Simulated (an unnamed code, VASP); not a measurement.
# TlF in VASP and in the unnamed code

```
Tl F
1.0
     4.02311    0.00000    0.00000
     0.00151    4.02311    0.00000
     0.00000    0.00000   23.52710
Tl F
4 4
Direct
  0.50000 0.50000 0.30202
  0.00000 0.00000 0.42759
  0.50000 0.50000 0.57242
  0.00000 0.00000 0.69797
  0.00000 0.00000 0.32356
  0.50000 0.50000 0.40596
  0.00000 0.00000 0.59403
  0.50000 0.50000 0.67645
```

Alike in both runs: task single point; functional PBE; k mesh 7 × 7 × 1; occupations gaussian, width 0.05 eV; no spin polarisation.

|  | VASP | unnamed code |
| --- | --- | --- |
| version | VASP 6.6.1 | unnamed code |
| potentials or method | VASP PAW PBE potentials, release 64 (Tl_d, F) | scalar-relativistic, plane waves, PAW |
| plane-wave cutoff (eV) | 520 | 420 |
| valence electrons in the cell | 80 | 80 |

|  | VASP | unnamed code | unnamed code less VASP |
| --- | --- | --- | --- |
| gap on the k mesh at the Fermi level (eV) | 3.47 | 3.47 | 0.000 |
| least direct gap on the mesh (eV) | 3.47 | 3.47 | 0.000 |
| rms of the force components (eV/Å) | 0.007 | 0.001 | -0.0063 |

The functional is the same, so the differences come from potentials, cutoffs and numerics.

Caveats: spin-orbit coupling is left out, which as a rule narrows the gap of such compounds by several tenths of an eV.

How long it took:

|  | VASP | unnamed code |
| --- | --- | --- |
| wall time | not given | 81 s |
| run on | 1 core | 2 threads |
| processor | Intel Xeon Platinum 8488C (Sapphire Rapids) | Arm Neoverse V1 |
| launch command | `mpirun -np 1 vasp_std > vasp.out` | `dft run input.yaml --threads 2 --pin off --max-ram 4096MiB --backend cpu --events-out ev --progress --plain --runs-dir out` |

Each run was timed once on a host shared with other jobs, which can slow it. A run may also have computed things that aren't shown. The unnamed code was a development build. These times show the scale of the cost.
